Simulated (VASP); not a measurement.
Mg2Al3, 5 atoms in the cell. It takes space group P-3m1 (No. 164, trigonal). The conventional cell has a = 3.754 Å, b = 3.754 Å, c = 5.998 Å, α = 90.00°, β = 90.00°, γ = 120.00°. Mg (site symmetry 3m) is surrounded by 4 Al at 2.26 to 2.39 Å. Al (site symmetry 3m) has 4 Mg at 2.26 to 2.39 Å as nearest neighbours. Al (site symmetry -3m) is surrounded by 6 Mg at 2.63 Å. The cell was built by a generator and needn't be a form met in nature.

```yaml
Program: VASP 6.6.1
Task: optical spectrum
Functional: LMBJ
Potentials_or_basis: VASP PAW PBE potentials, release 64 (Mg, Al)
Cutoff: 520 eV
k_mesh: 8 × 8 × 5
Occupations: gaussian, width 0.01 eV
Spin: no spin polarisation
Further_INCAR_settings: PREC = Normal; ALGO = Normal; EDIFF = 1e-07; NBANDS = 38
```

Potentials or basis: VASP PAW PBE potentials, release 64 (Mg, Al).

The run is started by

```console
$ ase convert -i cif -o vasp Mg2Al3.cif POSCAR
$ cat potpaw_PBE.64/Mg/POTCAR potpaw_PBE.64/Al/POTCAR > POTCAR
$ cp INCAR.step1 INCAR
$ mpirun -np 1 vasp_std > vasp.out
$ cp INCAR.step2 INCAR
$ mpirun -np 1 vasp_std > vasp.out
```

Hardware: 1 thread of Intel(R) Xeon(R) Platinum 8488C (Sapphire Rapids) (shared host).

Problem. Estimate the wall time of this run.

Solution. Run time: 2.9 min on 1 thread of Intel(R) Xeon(R) Platinum 8488C (Sapphire Rapids), with other jobs on the host, peak memory 0.28 GiB. Counts: scf iterations 18, k points 40.
